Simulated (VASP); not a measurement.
# Ca2Ge (Fm-3m): band edges, masses and strain

The runs below take Ca2Ge at its given cell and follow the band edges through several levels. The start is a computed cell from the Materials Project.

Main program and level: VASP 6.6.1; LDA; plane waves and PAW (Ca_sv, Ge_d), in the first sound run; inputs show where later runs differ.

Report form: the programs' logs are mostly left out.

**1. The starting structure**

It takes space group Fm-3m (No. 225, cubic). The conventional cell has a = 7.187 Å, b = 7.187 Å, c = 7.187 Å, α = 90.00°, β = 90.00°, γ = 90.00°. Nearest to Ca lie 4 Ge at 3.11 Å. Nearest to Ge lie 8 Ca at 3.11 Å. Farther neighbours are not listed.

**2. Relaxation of the atoms**

The cell is kept as given; the atoms are relaxed first, so that no residual force shifts the band edges.

The input, INCAR:

```
SYSTEM = Ca2Ge
PREC = Accurate
ENCUT = 410
EDIFF = 1E-06
NELM = 100
ISMEAR = 0
SIGMA = 0.02
LREAL = .FALSE.
ALGO = Normal
GGA = CA
NBANDS = 23
LORBIT = 11
LWAVE = .FALSE.
LCHARG = .FALSE.
KPAR = 4
IBRION = 2
NSW = 40
ISIF = 2
EDIFFG = -0.005
```

The input, POSCAR:

```
Ca2Ge
1.0
    0.0000000000      3.5937050000      3.5937050000
    3.5937050000      0.0000000000      3.5937050000
    3.5937050000      3.5937050000      0.0000000000
Ca Ge
2 1
Direct
    0.7500000000      0.7500000000      0.7500000000
    0.2500000000      0.2500000000      0.2500000000
    0.0000000000      0.0000000000      0.0000000000
```

The input, KPOINTS:

```
Automatic mesh
0
Gamma
8 8 8
0 0 0
```

Potentials, in the order of the species: Ca_sv and Ge_d (LDA family, release 64).

The run is started by

```bash
> mpirun -np 4 vasp_std
```

The job ended after 33 s (4 MPI ranks of AMD EPYC 7R43, shared host; peak memory 0.64 GiB).

The gap is read on the k-mesh alone, so it is an upper bound where the band edges lie off the mesh. The run keeps the 48 symmetry operations of its start, so it cannot find a distortion of lower symmetry.

The forces vanish from the start, and no atom moves.

Numbers from this step:

* SCF cycles: 13
* electrons: 34
* bands: 23
* irreducible k-points: 29
* symmetry operations: 48
* free energy (TOTEN): -11.53 eV
* Fermi energy: 2.133 eV
* pressure: -2.620 GPa
* metallic: no
* valence top at k: 0.5, 0.5, 0
* conduction bottom at k: 0.5, 0.5, 0
* least direct gap at k: 0.5, 0.5, 0
* gap on the k-mesh: 0.5449 eV
* least direct gap on the k-mesh: 0.5449 eV

**3. Bands on a dense mesh**

A dense even mesh and a path are solved together, since either alone can miss a band edge.

INCAR: that of step 2 with these lines changed.

```diff
@@ -10,3 +10,3 @@
 GGA = CA
-NBANDS = 23
+NBANDS = 30
 LORBIT = 11
@@ -15,5 +15,2 @@
 KPAR = 4
-IBRION = 2
-NSW = 40
 ISIF = 2
-EDIFFG = -0.005
```

POSCAR is that of step 2.

The input, KPOINTS:

```
Automatic mesh
0
Gamma
10 10 10
0 0 0
```

The input, KPOINTS_OPT:

```
Line mode
24
Line-mode
Reciprocal
  0.00000000   0.00000000   0.00000000 GAMMA
  0.50000000   0.00000000   0.50000000 X

  0.50000000   0.00000000   0.50000000 X
  0.50000000   0.25000000   0.75000000 W

  0.50000000   0.25000000   0.75000000 W
  0.37500000   0.37500000   0.75000000 K

  0.37500000   0.37500000   0.75000000 K
  0.00000000   0.00000000   0.00000000 GAMMA

  0.00000000   0.00000000   0.00000000 GAMMA
  0.50000000   0.50000000   0.50000000 L

  0.50000000   0.50000000   0.50000000 L
  0.62500000   0.25000000   0.62500000 U

  0.62500000   0.25000000   0.62500000 U
  0.50000000   0.25000000   0.75000000 W

  0.50000000   0.25000000   0.75000000 W
  0.50000000   0.50000000   0.50000000 L

  0.50000000   0.50000000   0.50000000 L
  0.37500000   0.37500000   0.75000000 K

  0.62500000   0.25000000   0.62500000 U
  0.50000000   0.00000000   0.50000000 X
```

The run is started by

```bash
> mpirun -np 4 vasp_std
```

The job ended after 3.7 min (4 MPI ranks; peak memory 0.98 GiB; 15 min of CPU time).

Numbers from this step:

* bands: 30
* irreducible k-points: 47
* Fermi energy: 2.146 eV
* pressure: -2.625 GPa
* least gap on mesh and path: 0.5452 eV
* least direct gap on mesh and path: 0.5452 eV
* valence top at k: 0.5, 0, 0.5
* conduction bottom at k: 0.5, 0, 0.5
* least direct gap at k: 0.5, 0, 0.5

Electronic bands along the path, in eV, zero at the valence-band top; v1 is the highest filled band, c1 the lowest empty one:

```csv
point,v4,v3,v2,v1,c1,c2,c3,c4
Γ,-7.30,-0.40,-0.40,-0.40,1.18,1.81,1.81,4.95
0.48 of the way,-6.98,-1.51,-0.21,-0.21,1.53,2.08,2.94,3.35
X,-6.58,-1.99,0.00,0.00,0.55,1.64,2.45,3.81
0.52 of the way,-6.58,-1.77,-0.52,-0.20,0.88,2.08,2.53,3.59
W,-6.58,-1.24,-1.24,-0.31,1.12,2.52,2.52,3.37
0.48 of the way,-6.59,-1.50,-0.99,-0.19,1.07,2.39,2.61,3.31
K,-6.60,-1.60,-0.93,-0.01,0.97,2.31,2.64,3.26
0.48 of the way,-6.91,-1.53,-0.46,-0.17,1.89,2.12,3.18,3.54
Γ,-7.30,-0.40,-0.40,-0.40,1.18,1.81,1.81,4.95
0.52 of the way,-7.02,-1.45,-0.23,-0.23,2.02,2.02,2.74,3.70
L,-6.75,-1.95,-0.08,-0.08,2.40,2.40,2.52,2.91
0.52 of the way,-6.68,-1.72,-0.68,-0.05,1.55,2.58,2.74,3.18
U,-6.60,-1.60,-0.93,-0.01,0.97,2.31,2.64,3.26
0.52 of the way,-6.59,-1.50,-0.99,-0.19,1.07,2.39,2.61,3.31
W,-6.58,-1.24,-1.24,-0.31,1.12,2.52,2.52,3.37
0.48 of the way,-6.66,-1.65,-0.79,-0.09,1.45,2.54,2.83,3.02
L,-6.75,-1.95,-0.08,-0.08,2.40,2.40,2.52,2.91
0.48 of the way,-6.69,-1.76,-0.61,-0.05,1.63,2.55,2.77,3.21
K,-6.60,-1.60,-0.93,-0.01,0.97,2.31,2.64,3.26
jump to U,-6.60,-1.60,-0.93,-0.01,0.97,2.31,2.64,3.26
0.52 of the way,-6.58,-1.90,-0.33,0.00,0.69,1.87,2.49,3.67
X,-6.58,-1.99,0.00,0.00,0.55,1.64,2.45,3.81
```

Of the projections kept (Ca, Ge), the largest for each band there; the rest of the weight can lie on other orbitals:

```csv
point,v4,v3,v2,v1,c1,c2,c3,c4
Γ,Ge 0.94,Ge 0.55,Ge 0.55,Ge 0.55,Ge 0.73,Ca 0.97,Ca 0.97,Ca 0.95
X,Ge 0.95,Ge 0.57,Ge 0.76,Ge 0.76,Ca 0.94,Ca 0.95,Ca 1.00,Ca 0.99
W,Ge 0.95,Ge 0.61,Ge 0.61,Ge 0.75,Ca 0.75,Ca 0.94,Ca 0.94,Ca 0.97
K,Ge 0.95,Ge 0.59,Ge 0.66,Ge 0.72,Ca 0.87,Ca 0.86,Ca 0.99,Ca 0.97
Γ,Ge 0.94,Ge 0.55,Ge 0.55,Ge 0.55,Ge 0.73,Ca 0.97,Ca 0.97,Ca 0.95
L,Ge 0.94,Ge 0.62,Ge 0.63,Ge 0.63,Ca 0.96,Ca 0.96,Ca 0.74,Ca 0.85
```

At this level the gap is 0.55 eV. At -2.6 GPa the cell is away from the equilibrium volume of this level: left free, it would shrink.

**4. Effective masses**

Masses follow from the curvature at each edge; two step lengths test the parabola and the numerical noise.

The input, INCAR:

```
SYSTEM = Ca2Ge
PREC = Accurate
ENCUT = 410
EDIFF = 1E-08
NELM = 100
ISMEAR = 0
SIGMA = 0.02
LREAL = .FALSE.
ALGO = Normal
GGA = CA
NBANDS = 23
LORBIT = 11
LWAVE = .FALSE.
LCHARG = .FALSE.
KPAR = 4
```

POSCAR is that of step 3.

The input, KPOINTS:

```
Automatic mesh
0
Gamma
8 8 8
0 0 0
```

The input, KPOINTS_OPT:

```
points round the band edges
26
Reciprocal
  0.5000000000   0.0000000000   0.5000000000 1
  0.5000000000   0.0000000000   0.5000000000 1
  0.5000000000  -0.0045756473   0.4954243527 1
  0.5000000000   0.0045756473   0.5045756473 1
  0.4954243527   0.0000000000   0.4954243527 1
  0.5045756473  -0.0000000000   0.5045756473 1
  0.4954243527  -0.0045756473   0.5000000000 1
  0.5045756473   0.0045756473   0.5000000000 1
  0.5000000000  -0.0171586774   0.4828413226 1
  0.5000000000   0.0171586774   0.5171586774 1
  0.4828413226   0.0000000000   0.4828413226 1
  0.5171586774  -0.0000000000   0.5171586774 1
  0.4828413226  -0.0171586774   0.5000000000 1
  0.5171586774   0.0171586774   0.5000000000 1
  0.5000000000  -0.0045756473   0.4954243527 1
  0.5000000000   0.0045756473   0.5045756473 1
  0.4954243527   0.0000000000   0.4954243527 1
  0.5045756473  -0.0000000000   0.5045756473 1
  0.4954243527  -0.0045756473   0.5000000000 1
  0.5045756473   0.0045756473   0.5000000000 1
  0.5000000000  -0.0171586774   0.4828413226 1
  0.5000000000   0.0171586774   0.5171586774 1
  0.4828413226   0.0000000000   0.4828413226 1
  0.5171586774  -0.0000000000   0.5171586774 1
  0.4828413226  -0.0171586774   0.5000000000 1
  0.5171586774   0.0171586774   0.5000000000 1
```

The run is started by

```bash
> mpirun -np 4 vasp_std
```

The job ended after 51 s (4 MPI ranks; peak memory 0.76 GiB; 3.3 min of CPU time).

This step gave:

| Item | Value |
| --- | --- |
| SCF cycles | 17 |
| bands | 23 |
| irreducible k-points | 29 |
| Fermi energy | 2.132 eV |
| pressure | -2.623 GPa |

Central differences; holes have negative curvature. Effective masses along the Cartesian axes:

```
edge  band from the gap  direction  step (Å⁻¹)  mass (electron masses)
 VBM                 -1          x       0.008                 -0.5123
 VBM                 -2          x       0.008                 -0.2795
 VBM                 -1          y       0.008                  -3.063
 VBM                 -2          y       0.008                  -3.064
 VBM                 -1          z       0.008                 -0.5123
 VBM                 -2          z       0.008                 -0.2795
 VBM                 -1          x        0.03                 -0.5213
 VBM                 -2          x        0.03                 -0.2814
 VBM                 -1          y        0.03                  -3.081
 VBM                 -2          y        0.03                  -3.081
 VBM                 -1          z        0.03                 -0.5213
 VBM                 -2          z        0.03                 -0.2814
 CBM                  1          x       0.008                  0.3689
 CBM                  1          y       0.008                  0.5213
 CBM                  1          z       0.008                  0.3689
 CBM                  1          x        0.03                  0.3741
 CBM                  1          y        0.03                  0.5184
 CBM                  1          z        0.03                  0.3741
```

The run ends at a pressure of -2.62 GPa.

**5. Bands with spin-orbit coupling**

This step: LDA, spin-orbit coupling; plane waves and PAW (Ca_sv, Ge_d) (VASP 6.6.1).

Spin-orbit coupling can split and shift the band edges, more so for heavy elements, so the bands are solved again with spinors.

The input, INCAR:

```
SYSTEM = Ca2Ge
PREC = Accurate
ENCUT = 410
EDIFF = 1E-06
NELM = 100
ISMEAR = 0
SIGMA = 0.02
LREAL = .FALSE.
ALGO = Normal
GGA = CA
LNONCOLLINEAR = .TRUE.
MAGMOM = 0 0 0 0 0 0 0 0 0
NBANDS = 46
GGA_COMPAT = .FALSE.
LASPH = .TRUE.
LSORBIT = .TRUE.
LORBIT = 11
LWAVE = .FALSE.
LCHARG = .FALSE.
KPAR = 4
ISIF = 2
```

POSCAR is that of step 4.

KPOINTS is that of step 4.

The input, KPOINTS_OPT:

```
Line mode
16
Line-mode
Reciprocal
  0.00000000   0.00000000   0.00000000 GAMMA
  0.50000000   0.00000000   0.50000000 X

  0.50000000   0.00000000   0.50000000 X
  0.50000000   0.25000000   0.75000000 W

  0.50000000   0.25000000   0.75000000 W
  0.37500000   0.37500000   0.75000000 K

  0.37500000   0.37500000   0.75000000 K
  0.00000000   0.00000000   0.00000000 GAMMA

  0.00000000   0.00000000   0.00000000 GAMMA
  0.50000000   0.50000000   0.50000000 L

  0.50000000   0.50000000   0.50000000 L
  0.62500000   0.25000000   0.62500000 U

  0.62500000   0.25000000   0.62500000 U
  0.50000000   0.25000000   0.75000000 W

  0.50000000   0.25000000   0.75000000 W
  0.50000000   0.50000000   0.50000000 L

  0.50000000   0.50000000   0.50000000 L
  0.37500000   0.37500000   0.75000000 K

  0.62500000   0.25000000   0.62500000 U
  0.50000000   0.00000000   0.50000000 X
```

The run is started by

```bash
> mpirun -np 4 vasp_ncl
```

Wall time 7.7 min (4 MPI ranks); peak memory 1.8 GiB; 31 min of CPU time.

Numbers from this step:

| Quantity | Value |
| --- | --- |
| SCF cycles | 13 |
| bands | 46 |
| free energy (TOTEN) | -11.54 eV |
| Fermi energy | 2.134 eV |
| pressure | -2.656 GPa |
| least gap on mesh and path | 0.5122 eV |
| least direct gap on mesh and path | 0.5123 eV |
| conduction bottom at k | 0.5, 0.5, 0 |

The spin moment in the PAW sphere vanishes on all atoms.

On-site spin-orbit energy by atom:

| atom | on-site spin-orbit energy (eV) |
| --- | --- |
| Ca1 | -0.0063 |
| Ca2 | -0.0063 |
| Ge3 | -0.0198 |

Electronic bands along the path, in eV, zero at the valence-band top; v1 is the highest filled band, c1 the lowest empty one:

```
          point     v4     v3     v2     v1    c1    c2    c3    c4
              Γ  -0.40  -0.40  -0.40  -0.40  1.15  1.15  1.78  1.78
0.47 of the way  -0.29  -0.29  -0.22  -0.22  1.52  1.52  2.03  2.03
              X  -0.07  -0.07   0.00   0.00  0.51  0.51  1.61  1.61
0.53 of the way  -0.57  -0.57  -0.24  -0.24  0.85  0.85  2.06  2.06
              W  -1.24  -1.24  -0.34  -0.34  1.09  1.09  2.48  2.48
0.53 of the way  -1.01  -1.01  -0.20  -0.20  1.02  1.02  2.34  2.34
              K  -0.96  -0.96  -0.04  -0.04  0.93  0.93  2.28  2.28
0.53 of the way  -0.43  -0.43  -0.23  -0.23  1.89  1.89  2.01  2.01
              Γ  -0.40  -0.40  -0.40  -0.40  1.15  1.15  1.78  1.78
0.47 of the way  -0.33  -0.33  -0.25  -0.25  1.94  1.94  1.94  1.94
              L  -0.15  -0.15  -0.06  -0.06  2.36  2.36  2.37  2.37
0.53 of the way  -0.73  -0.73  -0.08  -0.08  1.50  1.50  2.55  2.55
              U  -0.96  -0.96  -0.04  -0.04  0.93  0.93  2.28  2.28
0.47 of the way  -1.01  -1.01  -0.20  -0.20  1.02  1.02  2.34  2.34
              W  -1.24  -1.24  -0.34  -0.34  1.09  1.09  2.48  2.48
0.53 of the way  -0.73  -0.73  -0.11  -0.11  1.52  1.52  2.49  2.49
              L  -0.15  -0.15  -0.06  -0.06  2.36  2.36  2.37  2.37
0.53 of the way  -0.73  -0.73  -0.08  -0.08  1.50  1.50  2.55  2.55
              K  -0.96  -0.96  -0.04  -0.04  0.93  0.93  2.28  2.28
      jump to U  -0.96  -0.96  -0.04  -0.04  0.93  0.93  2.28  2.28
0.53 of the way  -0.36  -0.36  -0.03  -0.03  0.65  0.65  1.83  1.83
              X  -0.07  -0.07   0.00   0.00  0.51  0.51  1.61  1.61
```

Of the projections kept (Ca, Ge), the largest for each band there; the rest of the weight can lie on other orbitals:

```csv
point,v4,v3,v2,v1,c1,c2,c3,c4
Γ,Ge 0.54,Ge 0.54,Ge 0.54,Ge 0.54,Ge 0.73,Ge 0.73,Ca 0.97,Ca 0.97
X,Ge 0.77,Ge 0.77,Ge 0.76,Ge 0.76,Ca 0.94,Ca 0.94,Ca 0.95,Ca 0.95
W,Ge 0.60,Ge 0.60,Ge 0.74,Ge 0.74,Ca 0.75,Ca 0.75,Ca 0.94,Ca 0.94
K,Ge 0.66,Ge 0.66,Ge 0.71,Ge 0.71,Ca 0.87,Ca 0.87,Ca 0.86,Ca 0.86
Γ,Ge 0.54,Ge 0.54,Ge 0.54,Ge 0.54,Ge 0.73,Ge 0.73,Ca 0.97,Ca 0.97
L,Ge 0.64,Ge 0.64,Ge 0.62,Ge 0.62,Ca 0.96,Ca 0.96,Ca 0.96,Ca 0.96
```

**6. Effective masses with spin-orbit coupling**

The masses are taken again with the coupling, at the edges of the step before.

INCAR: that of step 5 with these lines changed.

```diff
@@ -3,3 +3,3 @@
 ENCUT = 410
-EDIFF = 1E-06
+EDIFF = 1E-08
 NELM = 100
@@ -20,2 +20 @@
 KPAR = 4
-ISIF = 2
```

POSCAR is that of step 5.

KPOINTS is that of step 5.

The input, KPOINTS_OPT:

```
points round the band edges
26
Reciprocal
  0.5000000000   0.0000000000   0.5000000000 1
  0.5000000000   0.5000000000   0.0000000000 1
  0.5000000000  -0.0045756473   0.4954243527 1
  0.5000000000   0.0045756473   0.5045756473 1
  0.4954243527   0.0000000000   0.4954243527 1
  0.5045756473  -0.0000000000   0.5045756473 1
  0.4954243527  -0.0045756473   0.5000000000 1
  0.5045756473   0.0045756473   0.5000000000 1
  0.5000000000  -0.0171586774   0.4828413226 1
  0.5000000000   0.0171586774   0.5171586774 1
  0.4828413226   0.0000000000   0.4828413226 1
  0.5171586774  -0.0000000000   0.5171586774 1
  0.4828413226  -0.0171586774   0.5000000000 1
  0.5171586774   0.0171586774   0.5000000000 1
  0.5000000000   0.4954243527  -0.0045756473 1
  0.5000000000   0.5045756473   0.0045756473 1
  0.4954243527   0.5000000000  -0.0045756473 1
  0.5045756473   0.5000000000   0.0045756473 1
  0.4954243527   0.4954243527   0.0000000000 1
  0.5045756473   0.5045756473  -0.0000000000 1
  0.5000000000   0.4828413226  -0.0171586774 1
  0.5000000000   0.5171586774   0.0171586774 1
  0.4828413226   0.5000000000  -0.0171586774 1
  0.5171586774   0.5000000000   0.0171586774 1
  0.4828413226   0.4828413226   0.0000000000 1
  0.5171586774   0.5171586774  -0.0000000000 1
```

The run is started by

```bash
> mpirun -np 4 vasp_ncl
```

It took 3.2 min on 4 MPI ranks; peak memory 1.7 GiB; 13 min of CPU time.

Numbers from this step:

| Item | Value |
| --- | --- |
| SCF cycles | 16 |
| Fermi energy | 2.135 eV |
| pressure | -2.623 GPa |

The spin moment in the PAW sphere vanishes on all atoms.

On-site spin-orbit energy by atom:

| atom | on-site spin-orbit energy (eV) |
| --- | --- |
| Ca1 | -0.0063 |
| Ca2 | -0.0063 |
| Ge3 | -0.0198 |

Central differences; holes have negative curvature. Effective masses along the Cartesian axes:

| edge | band from the gap | direction | step (Å⁻¹) | mass (electron masses) |
| --- | --- | --- | --- | --- |
| VBM | -1 | x | 0.008 | -0.3478 |
| VBM | -2 | x | 0.008 | -0.3478 |
| VBM | -1 | y | 0.008 | -3.091 |
| VBM | -2 | y | 0.008 | -3.091 |
| VBM | -1 | z | 0.008 | -0.3478 |
| VBM | -2 | z | 0.008 | -0.3478 |
| VBM | -1 | x | 0.03 | -0.356 |
| VBM | -2 | x | 0.03 | -0.356 |
| VBM | -1 | y | 0.03 | -3.108 |
| VBM | -2 | y | 0.03 | -3.108 |
| VBM | -1 | z | 0.03 | -0.356 |
| VBM | -2 | z | 0.03 | -0.356 |
| CBM | 1 | x | 0.008 | 0.3679 |
| CBM | 2 | x | 0.008 | 0.3679 |
| CBM | 1 | y | 0.008 | 0.3679 |
| CBM | 2 | y | 0.008 | 0.3679 |
| CBM | 1 | z | 0.008 | 0.5209 |
| CBM | 2 | z | 0.008 | 0.5209 |
| CBM | 1 | x | 0.03 | 0.3731 |
| CBM | 2 | x | 0.03 | 0.3731 |
| CBM | 1 | y | 0.03 | 0.3731 |
| CBM | 2 | y | 0.03 | 0.3731 |
| CBM | 1 | z | 0.03 | 0.518 |
| CBM | 2 | z | 0.03 | 0.518 |

**7. Dielectric tensor, Born charges and zone-centre modes**

This step: LDA; plane waves and PAW (Ca_sv, Ge_d) (VASP 6.6.1).

Perturbation theory gives the screening, the Born charges and the zone-centre modes; it wants a tight threshold.

The input, INCAR:

```
SYSTEM = Ca2Ge
PREC = Accurate
ENCUT = 410
EDIFF = 1E-08
NELM = 100
ISMEAR = 0
SIGMA = 0.02
LREAL = .FALSE.
ALGO = Normal
GGA = CA
NBANDS = 23
LORBIT = 11
LWAVE = .FALSE.
LCHARG = .FALSE.
KPAR = 4
IBRION = 8
LEPSILON = .TRUE.
```

POSCAR is that of step 6.

The input, KPOINTS:

```
Automatic mesh
0
Gamma
10 10 10
0 0 0
```

The run is started by

```bash
> mpirun -np 4 vasp_std
```

Elapsed: 34 min, on 4 MPI ranks; peak memory 2.6 GiB; 2.2 h of CPU time.

Energies printed during the response cycles are not total energies of the cell. With a direct gap this small, the dielectric response converges slowly with the mesh, so tensor and charges are uncertain; a mesh that holds the point of the least gap tends to give too large a tensor.

This step gave:

```yaml
bands: 23
irreducible_k_points: 47
pressure_of_the_cell: -2.619 GPa
largest_force_of_the_cell: 0 eV/Å
fermi_energy: 2.132 eV
valence_top_at_k: 0.5, 0.5, 0
least_direct_gap_at_k: 0.5, 0.5, 0
gap_on_the_k_mesh: 0.5454 eV
least_direct_gap_on_the_k_mesh: 0.5454 eV
```

Electronic dielectric tensor with local fields:

```
12.92  0.00  0.00
 0.00 12.92  0.00
 0.00  0.00 12.92
```

Ionic part of the static dielectric tensor:

```
8.59 0.00 0.00
0.00 8.59 0.00
0.00 0.00 8.59
```

Born effective charge (e), principal values of the symmetric part by kind of site:

```csv
atom,atoms with these values,low,middle,high,mean
Ca1,2,1.84,1.84,1.84,1.84
Ge3,1,-3.67,-3.67,-3.67,-3.67
```

In full for Ca1:

```
1.84 0.00 0.00
0.00 1.84 0.00
0.00 0.00 1.84
```

Infrared lines, with heights relative to the strongest:

```csv
position (cm⁻¹),lines merged,"squared mode dipole, relative"
148,3,100
182,3,0.0
```

Transverse limit, no LO-TO splitting. The modes at Γ (shares of kinetic energy by element, %):

```
mode  frequency (cm⁻¹)  symmetry      IR  Ca %  Ge %
   1              -0.9  acoustic  1.2e-5    52    48
   2              -0.9  acoustic  1.2e-5    52    48
   3              -0.9  acoustic  1.2e-5    52    48
   4             148.1       T1u    0.35    48    52
   5             148.1       T1u    0.35    48    52
   6             148.1       T1u    0.35    48    52
   7             181.8       T2g       0   100     0
   8             181.8       T2g       0   100     0
   9             181.8       T2g       0   100     0
```

Displacements in mode 5 (148.1 cm⁻¹), the largest set to 1:
```
Ca1 -0.16 -0.07 -0.92
Ca2 -0.16 -0.07 -0.92
Ge3  0.18  0.07  1.00
```

Displacements in mode 7 (181.8 cm⁻¹), the largest set to 1:
```
Ca1 -0.39  1.00  0.26
Ca2  0.39 -1.00 -0.26
Ge3  0.00  0.00  0.00
```

[end of part 1 of 3]

[Lines on the potential files, build, host, timing and source positions are cut from VASP's logs without a mark.]

[Logs are printed without paths, hosts, clocks, repeated set-up lines and the standing remarks that a program may print on its own settings, such as how far it seeks lower states.]

[Hosts, paths, dates, database ids (printed as entryN), source tags and the programs' standing remarks are cut or masked in the printed files.]

[In band tables of VASP the shares of atoms and orbitals are scaled to a sum of 1 inside the atoms' spheres.]

[Gaps and slopes under strain along one axis are those of the sampled path and mesh points; where strain splits equal valleys, another of them can be the edge.]
